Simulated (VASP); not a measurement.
# LaMgO3 (Pm-3m) in VASP: settings compared

One crystal, LaMgO3, is run at these levels: PBEsol+D3(BJ), LDA; tasks: single point, relaxation of cell and atoms.

Program: VASP 6.6.1. These are calculated values, not measurements. Logs are shortened: lines on timing, memory, paths and dates and some standing lists are left out, and cuts for length are marked.

## Step 1: The crystal as given

Symmetry: Pm-3m, No. 221, cubic system. The conventional cell has a = 3.857 Å, b = 3.857 Å, c = 3.857 Å, α = 90.00°, β = 90.00°, γ = 90.00°. La (site symmetry m-3m) is surrounded by 12 O at 2.73 Å. Mg (site symmetry m-3m) has 6 O at 1.93 Å as nearest neighbours. O (site symmetry 4/mmm) is surrounded by 2 Mg at 1.93 Å.

The cell comes from a database or a generator and needn't be the stable form of this composition.

## Step 2: Single point, PBEsol+D3(BJ)

Input file INCAR:

```
SYSTEM = LaMgO3
PREC     = Accurate       ! precision mode
ENCUT    = 520            ! plane-wave cutoff, eV
EDIFF    = 1E-7           ! SCF threshold, eV
ISMEAR   = 1              ! smearing method
SIGMA    = 0.1            ! smearing width, eV
LREAL    = .False.        ! projectors in reciprocal space
LASPH    = .True.         ! aspherical terms in the spheres
NELM     = 80             ! most SCF steps
ALGO     = Normal         ! electronic algorithm
ISIF     = 2              ! what is computed and relaxed
LWAVE    = .False.        ! write WAVECAR
LCHARG   = .False.        ! write CHGCAR
GGA      = PS             ! functional
IVDW     = 12             ! dispersion correction
NBANDS   = 24             ! bands
```

Input file KPOINTS:

```
regular mesh
0
Gamma
  5 5 5
  0 0 0
```

Input file POSCAR:

```
LaMgO3
1.0
    3.8571500502      0.0000000000      0.0000000000
    0.0000000000      3.8571500502      0.0000000000
    0.0000000000      0.0000000000      3.8571500502
La Mg O
1 1 3
Direct
    0.0000000000      0.0000000000      0.0000000000
    0.5000000000      0.5000000000      0.5000000000
    0.5000000000      0.5000000000      0.0000000000
    0.5000000000      0.0000000000      0.5000000000
    0.0000000000      0.5000000000      0.5000000000
```

Potentials or basis: VASP PAW PBE potentials, release 64 (La, Mg, O).

The run is started by

```
$ cat potpaw_PBE.64/La/POTCAR potpaw_PBE.64/Mg/POTCAR potpaw_PBE.64/O/POTCAR > POTCAR
$ mpirun -np 1 vasp_std > vasp.out
```

OUTCAR:

```text
SYSTEM = LaMgO3
   PREC = Accurate
   ENCUT = 520
   EDIFF = 1E-7
   ISMEAR = 1
   LREAL = .False.
   LASPH = .True.
   NELM = 80
   ISIF = 2
   GGA = PS
   IVDW = 12
 IVDW          = 12

 ion  position               nearest neighbor table
   1  0.000  0.000  0.000-   3 2.73   4 2.73   5 2.73   4 2.73   5 2.73   3 2.73   5 2.73   5 2.73
                             3 2.73   4 2.73   4 2.73   3 2.73   2 3.34   2 3.34   2 3.34   2 3.34
   2  0.500  0.500  0.500-   3 1.93   4 1.93   5 1.93   3 1.93   4 1.93   5 1.93   1 3.34   1 3.34
                             1 3.34   1 3.34   1 3.34   1 3.34   1 3.34   1 3.34
   3  0.500  0.500  0.000-   2 1.93   2 1.93   1 2.73   1 2.73   1 2.73   1 2.73
   4  0.500  0.000  0.500-   2 1.93   2 1.93   1 2.73   1 2.73   1 2.73   1 2.73
   5  0.000  0.500  0.500-   2 1.93   2 1.93   1 2.73   1 2.73   1 2.73   1 2.73

  LATTYP: Found a simple cubic cell.
 ALAT       =     3.8571500502

  Lattice vectors:

 A1 = (   3.8571500502,   0.0000000000,   0.0000000000)
 A2 = (   0.0000000000,   3.8571500502,   0.0000000000)
 A3 = (   0.0000000000,   0.0000000000,   3.8571500502)

Analysis of symmetry for initial positions (statically):
=====================================================================
 Subroutine PRICEL returns:
 Original cell was already a primitive cell.

 Routine SETGRP: Setting up the symmetry group for a
 simple cubic supercell.

 Subroutine GETGRP returns: Found 48 space group operations
[... 9 lines left out ...]

 Routine SETGRP: Setting up the symmetry group for a
 simple cubic supercell.

 Subroutine GETGRP returns: Found 48 space group operations
[... 11 lines left out ...]
                                     Primitive cell

  volume of cell :      57.3852

  direct lattice vectors                    reciprocal lattice vectors
     3.857150050  0.000000000  0.000000000     0.259258776  0.000000000  0.000000000
     0.000000000  3.857150050  0.000000000     0.000000000  0.259258776  0.000000000
     0.000000000  0.000000000  3.857150050     0.000000000  0.000000000  0.259258776

  length of vectors
     3.857150050  3.857150050  3.857150050     0.259258776  0.259258776  0.259258776

  position of ions in fractional coordinates (direct lattice)
     0.000000000  0.000000000  0.000000000
     0.500000000  0.500000000  0.500000000
     0.500000000  0.500000000  0.000000000
     0.500000000  0.000000000  0.500000000
     0.000000000  0.500000000  0.500000000

  ion indices of the primitive-cell ions
   primitive index   ion index
                 1           1
                 2           2
                 3           3
                 4           4
                 5           5

----------------------------------------------------------------------------------------

 KPOINTS: regular mesh

Automatic generation of k-mesh.
 Grid dimensions read from file:
 generate k-points for:    5    5    5

 Generating k-lattice:

  Cartesian coordinates                     Fractional coordinates (reciprocal lattice)
     0.051851755  0.000000000  0.000000000     0.200000000  0.000000000  0.000000000
     0.000000000  0.051851755  0.000000000     0.000000000  0.200000000  0.000000000
     0.000000000  0.000000000  0.051851755     0.000000000  0.000000000  0.200000000

  Length of vectors
     0.051851755  0.051851755  0.051851755

  Shift w.r.t. Gamma in fractional coordinates (k-lattice)
     0.000000000  0.000000000  0.000000000

 Subroutine IBZKPT returns following result:
 ===========================================

 Found     10 irreducible k-points:

 Following reciprocal coordinates:
            Coordinates               Weight
  0.000000  0.000000  0.000000      1.000000
  0.200000  0.000000  0.000000      6.000000
  0.400000  0.000000  0.000000      6.000000
  0.200000  0.200000  0.000000     12.000000
  0.400000  0.200000  0.000000     24.000000
  0.400000  0.400000  0.000000     12.000000
  0.200000  0.200000  0.200000      8.000000
  0.400000  0.200000  0.200000     24.000000
  0.400000  0.400000  0.200000     24.000000
  0.400000  0.400000  0.400000      8.000000
   k-points           NKPTS =     10   k-points in BZ     NKDIM =     10   number of bands    NBANDS=     24
   number of dos      NEDOS =    301   number of ions     NIONS =      5
   total plane-waves  NPLWV =  27000
   dimension x,y,z NGX =    30 NGY =   30 NGZ =   30
   dimension x,y,z NGXF=    60 NGYF=   60 NGZF=   60
   ions per type =               1   1   3
   NGX,Y,Z   is equivalent  to a cutoff of  12.93, 12.93, 12.93 a.u.
   NGXF,Y,Z  is equivalent  to a cutoff of  25.86, 25.86, 25.86 a.u.
 SYSTEM =  LaMgO3
   PREC   = accura    normal or accurate (medium, high low for compatibility)
   ISTART =      0    job   : 0-new  1-cont  2-samecut
   ICHARG =      2    charge: 1-file 2-atom 10-const
   ISPIN  =      1    spin polarized calculation?
   LNONCOLLINEAR =      F non collinear calculations
   LSORBIT =      F    spin-orbit coupling
   LASPH  =      T    aspherical Exc in radial PAW
   ENCUT  =  520.0 eV  38.22 Ry    6.18 a.u.   7.17  7.17  7.17*2*pi/ulx,y,z
   NELM   =     80;   NELMIN=  2; NELMDL= -5     # of ELM steps
   EDIFF  = 0.1E-06   stopping-criterion for ELM
   LREAL  =      F    real-space projection
   EDIFFG = 0.1E-05   stopping-criterion for IOM
   NSW    =      0    number of steps for IOM
   IBRION =     -1    ionic relax: 0-MD 1-quasi-New 2-CG
   NFREE  =      0    steps in history (QN), initial steepest desc. (CG)
   ISIF   =      2    stress and relaxation
   ISYM   =      2    0-nonsym 1-usesym 2-fastsym
   POTIM  = 0.5000    time-step for ionic-motion
   TEBEG  =    0.0;   TEEND  =   0.0 temperature during run
   PSTRESS=    0.0 pullay stress
   NELECT =      31.0000    total number of electrons
   NUPDOWN=      -1.0000    fix difference up-down
   EMIN   =  10.00;   EMAX   =-10.00  energy-range for DOS
   EFERMI =   0.00;   METHOD = LEGACY
   ISMEAR =     1;   SIGMA  =   0.10  broadening in eV -4-tet -1-fermi 0-gaus
   EFERMI_NEDOS =   21; number of points for ismear=-14 and -15
   IALGO  =     38    algorithm
   IMIX   =      4    mixing-type and parameters
     AMIX     =   0.40;   BMIX     =  1.00
     AMIX_MAG =   1.60;   BMIX_MAG =  1.00
  volume/ion in A,a.u.               =      11.48        77.45
  Fermi-wavevector in a.u.,A,eV,Ry     =   1.333303  2.519577 24.187035  1.777697
  Thomas-Fermi vector in A             =   2.462172
   LORBIT       =      0    0 simple, 1 ext, 2 COOP (PROOUT), +10 PAW based schemes
   GGA     = PS    functional components
   LHFCALC =     F    Hartree Fock is set to
   AEXX    =    0.0000 exact exchange contribution
   IVDW    =    12    specifies the selected vdW correction
   LEPSILON=     F    determine dielectric tensor
   LRPA    =     F    only Hartree local field effects (RPA)
 non-spin polarized calculation
 Methfessel and Paxton  Order N= 1 SIGMA  =   0.10
  energy-cutoff  :      520.00
  volume of cell :       57.39
 maximum number of plane-waves:      1558
 NGX is ok and might be reduce to    30
   NGX = 15   NGY = 15   NGZ = 15

 number of electron      31.0000022 magnetization

 Free energy of the ion-electron system (eV)
  ---------------------------------------------------
  ext. energy  EPLUGINS =         0.00000000
  ---------------------------------------------------
  free energy    TOTEN  =       -35.63065722 eV

  energy without entropy =      -35.62231681  energy(sigma->0) =      -35.62787708

 E-fermi :   5.8561     XC(G=0): -11.6503

 val. band max:        5.8510091512   @ k =   0.4000   0.4000   0.2000
 cond. band min:       5.8621816630   @ k =   0.4000   0.4000   0.4000
 fundamental gap:      0.0111725118
 Fermi energy:         5.8560890395

 k-point     1 :       0.0000    0.0000    0.0000
  band No.  band energies     occupation
      1     -24.5831      2.00000
      2     -11.2404      2.00000
      3      -9.6464      2.00000
      4      -9.6464      2.00000
      5      -8.1076      2.00000
      6      -8.1076      2.00000
[... 16 lines left out ...]
     23      10.8381      0.00000
     24      10.8381      0.00000

 k-point     2 :       0.2000    0.0000    0.0000
  band No.  band energies     occupation
      1     -24.5587      2.00000
      2     -11.3949      2.00000
      3      -9.9562      2.00000
      4      -9.6256      2.00000
      5      -8.0631      2.00000
      6      -8.0631      2.00000
[... 16 lines left out ...]
     23      10.7433      0.00000
     24      10.8581      0.00000

 k-point     3 :       0.4000    0.0000    0.0000
  band No.  band energies     occupation
      1     -24.5188      2.00000
      2     -11.7125      2.00000
      3     -10.1277      2.00000
      4      -9.5918      2.00000
      5      -7.9890      2.00000
      6      -7.9890      2.00000
[... 16 lines left out ...]
     23      10.7109      0.00000
     24      11.7692      0.00000

 k-point     4 :       0.2000    0.2000    0.0000
  band No.  band energies     occupation
      1     -24.5356      2.00000
      2     -11.4057      2.00000
      3     -10.1949      2.00000
      4      -9.7254      2.00000
      5      -8.0198      2.00000
      6      -7.7765      2.00000
[... 16 lines left out ...]
     23      10.7016      0.00000
     24      11.1495      0.00000

 k-point     5 :       0.4000    0.2000    0.0000
  band No.  band energies     occupation
      1     -24.4976      2.00000
      2     -11.5317      2.00000
      3     -10.4163      2.00000
      4      -9.7254      2.00000
      5      -7.9478      2.00000
      6      -7.7789      2.00000
[... 73 lines left out ...]
 k-point     8 :       0.4000    0.2000    0.2000
  band No.  band energies     occupation
      1     -24.4772      2.00000
      2     -11.3604      2.00000
      3     -10.4563      2.00000
      4      -9.8481      2.00000
      5      -8.1665      2.00000
      6      -7.6925      2.00000
[... 16 lines left out ...]
     23      10.7227      0.00000
     24      12.3440      0.00000

 k-point     9 :       0.4000    0.4000    0.2000
  band No.  band energies     occupation
      1     -24.4439      2.00000
      2     -10.9749      2.00000
      3     -10.6169      2.00000
      4     -10.0670      2.00000
      5      -8.2064      2.00000
      6      -7.8482      2.00000
[... 16 lines left out ...]
     23      10.6609      0.00000
     24      12.4321      0.00000

 k-point    10 :       0.4000    0.4000    0.4000
  band No.  band energies     occupation
      1     -24.4132      2.00000
      2     -10.5947      2.00000
      3     -10.2144      2.00000
      4     -10.2144      2.00000
      5      -8.4504      2.00000
      6      -8.4504      2.00000
[... 16 lines left out ...]
     23      10.7779      0.00000
     24      12.0065      0.00000

------------------------ aborting loop because EDIFF is reached ----------------------------------------

 Edisp (eV)   -1.31995

 E8    (eV) :    -0.8952

  FORCE on cell =-STRESS in cart. coord.  units (eV):
  Direction    XX          YY          ZZ          XY          YZ          ZX
  --------------------------------------------------------------------------------------
  -------------------------------------------------------------------------------------
  Total      -0.00738    -0.00738    -0.00738    -0.00000    -0.00000    -0.00000
  in kB      -0.20596    -0.20596    -0.20596    -0.00000    -0.00000    -0.00000
  external pressure =       -0.21 kB  Pullay stress =        0.00 kB

 VOLUME and BASIS-vectors are now :
 -----------------------------------------------------------------------------
  energy-cutoff  :      520.00
  volume of cell :       57.39
      direct lattice vectors                 reciprocal lattice vectors
     3.857150050  0.000000000  0.000000000     0.259258776  0.000000000  0.000000000
     0.000000000  3.857150050  0.000000000     0.000000000  0.259258776  0.000000000
     0.000000000  0.000000000  3.857150050     0.000000000  0.000000000  0.259258776

 POSITION                                       TOTAL-FORCE (eV/Angst)
 -----------------------------------------------------------------------------------
      0.00000      0.00000      0.00000         0.000000      0.000000      0.000000
      1.92858      1.92858      1.92858         0.000000      0.000000      0.000000
      1.92858      1.92858      0.00000         0.000000      0.000000      0.000000
      1.92858      0.00000      1.92858         0.000000      0.000000      0.000000
      0.00000      1.92858      1.92858         0.000000      0.000000      0.000000
 -----------------------------------------------------------------------------------
    total drift:                                0.000000      0.000000     -0.000000

  FREE ENERGIE OF THE ION-ELECTRON SYSTEM (eV)
  ---------------------------------------------------
  free  energy   TOTEN  =       -36.9506108195 eV

  energy  without entropy=      -36.9422704075  energy(sigma->0) =      -36.94783068
```

Run time: 11 s. Hardware: 1 thread of AMD EPYC 9R45 (Zen 5), shared host; peak memory 0.16 GiB.

Results:

```
Free energy                : -36.9506 eV
Pressure                   : 0.0 GPa
Band gap on the k mesh     : none (metal or under the smearing width)
Dispersion energy per atom : -0.264 eV
```

Caveat: the PAW data sets were made with another functional, which shifts forces and pressure a little; an odd number of electrons without spin polarisation forces a metal; a magnetic or distorted state may lie lower; pairwise dispersion overbinds metals, which lowers pressure and volume.

## Step 3: Single point, LDA

This run uses another cell than the first one, of 11.37 Å³/atom, 0.990 times its volume.

Input file INCAR:

```
SYSTEM = LaMgO3
PREC     = Accurate       ! precision mode
ENCUT    = 520            ! plane-wave cutoff, eV
EDIFF    = 1E-6           ! SCF threshold, eV
ISMEAR   = 1              ! smearing method
SIGMA    = 0.1            ! smearing width, eV
LREAL    = .FALSE.        ! projectors in reciprocal space
LASPH    = .TRUE.         ! aspherical terms in the spheres
NELM     = 60             ! most SCF steps
ALGO     = Normal         ! electronic algorithm
ISIF     = 2              ! what is computed and relaxed
LWAVE    = .FALSE.        ! write WAVECAR
LCHARG   = .FALSE.        ! write CHGCAR
NBANDS   = 24             ! bands
```

Input file KPOINTS:

```
regular mesh
0
G
  5 5 5
  0 0 0
```

Changes to POSCAR since step 2:

```diff
@@ -2,5 +2,5 @@
 1.0
-    3.8571500502      0.0000000000      0.0000000000
-    0.0000000000      3.8571500502      0.0000000000
-    0.0000000000      0.0000000000      3.8571500502
+    3.8448136236      0.0000000000      0.0000000000
+    0.0000000000      3.8448136236      0.0000000000
+    0.0000000000      0.0000000000      3.8448136236
 La Mg O
```

Potentials or basis: VASP PAW LDA potentials, release 64 (La, Mg, O).

The run is started by

```
$ cat potpaw_LDA.64/La/POTCAR potpaw_LDA.64/Mg/POTCAR potpaw_LDA.64/O/POTCAR > POTCAR
$ mpirun -np 1 vasp_std > vasp.out
```

Run time: 8 s. Hardware: 1 thread of AMD EPYC 9R45 (Zen 5), shared host; peak memory 0.13 GiB.

The run converged. Its results:

| Property | Result |
| --- | --- |
| Free energy | -38.0190 eV |
| Pressure | -0.5 GPa |
| Band gap on the k mesh | none (metal or under the smearing width) |

Levels at points of the mesh, in eV from the Fermi level:
```tsv
k point	band 13	band 14	band 15	band 16	band 17	band 18
(0.00, 0.00, 0.00)	-1.18	0.30	0.30	0.30	3.54	3.54
```

Caveat: an odd number of electrons without spin polarisation forces a metal; a magnetic or distorted state may lie lower. The run has no spin-orbit coupling, so splittings on La are missing.

(Part 1 of 2 ends here.)
